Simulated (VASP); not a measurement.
The system is RuW.

```xyz
2
Lattice="2.7668 0.0000 0.0000 -1.3834 2.3961 0.0000 0.0000 0.0000 4.4622" Properties=species:S:1:pos:R:3 pbc="T T T"
W     1.3834    0.7987    0.0000
Ru    0.0000    0.0000    2.2311
```

The cell comes from a database or a generator and needn't be the stable form of this composition.

| Item | Value |
| --- | --- |
| Program | VASP 6.6.1 |
| Task | single point |
| Functional | PBEsol |
| Potentials or basis | VASP PAW PBE potentials, release 64 (W_sv, Ru_pv) |
| Cutoff | 520 eV |
| k mesh | 11 × 11 × 6 |
| Occupations | fermi-dirac, width 0.05 eV |
| Spin | no spin polarisation |

On this cell: pressure -5.1 GPa; largest force under 0.003 eV/Å; band gap on the k mesh none (metal or under the smearing width).

The same run follows on a disturbed copy (atoms moved at random, drawn with an rms of 0.05 Å):

```
W Ru
1.0
     2.76681    0.00000    0.00000
    -1.38340    2.39613    0.00000
     0.00000    0.00000    4.46224
W Ru
1 1
Direct
  0.66662 0.34037 0.00089
  0.99099 0.00295 0.50011
```

What does the disturbed cell give?

The energy (extrapolated to zero smearing) moves by +0.4 meV/atom; pressure -5.1 GPa; largest force 0.067 eV/Å; band gap on the k mesh none (metal or under the smearing width).

Forces in eV/Å, atoms in the order of the input:
```
W   -0.057 -0.029 -0.019
Ru   0.057  0.029  0.019
```

Stress tensor (GPa, compression positive):
```
-3.76 -0.25  0.01
-0.25 -3.50  0.00
 0.01  0.00 -7.97
```

Caveats: the PAW data sets were made with another functional, which shifts forces and pressure a little.

Cost: of two timed runs behind this (PBEsol single point; inputs of 2 atoms), the shorter took 23 s of wall time and the longer 1.9 min, on one MPI rank of Intel Xeon Platinum 8488C (Sapphire Rapids). Launch command: `mpirun -np 1 vasp_std > vasp.out`. The hosts were shared, so the times are rough.
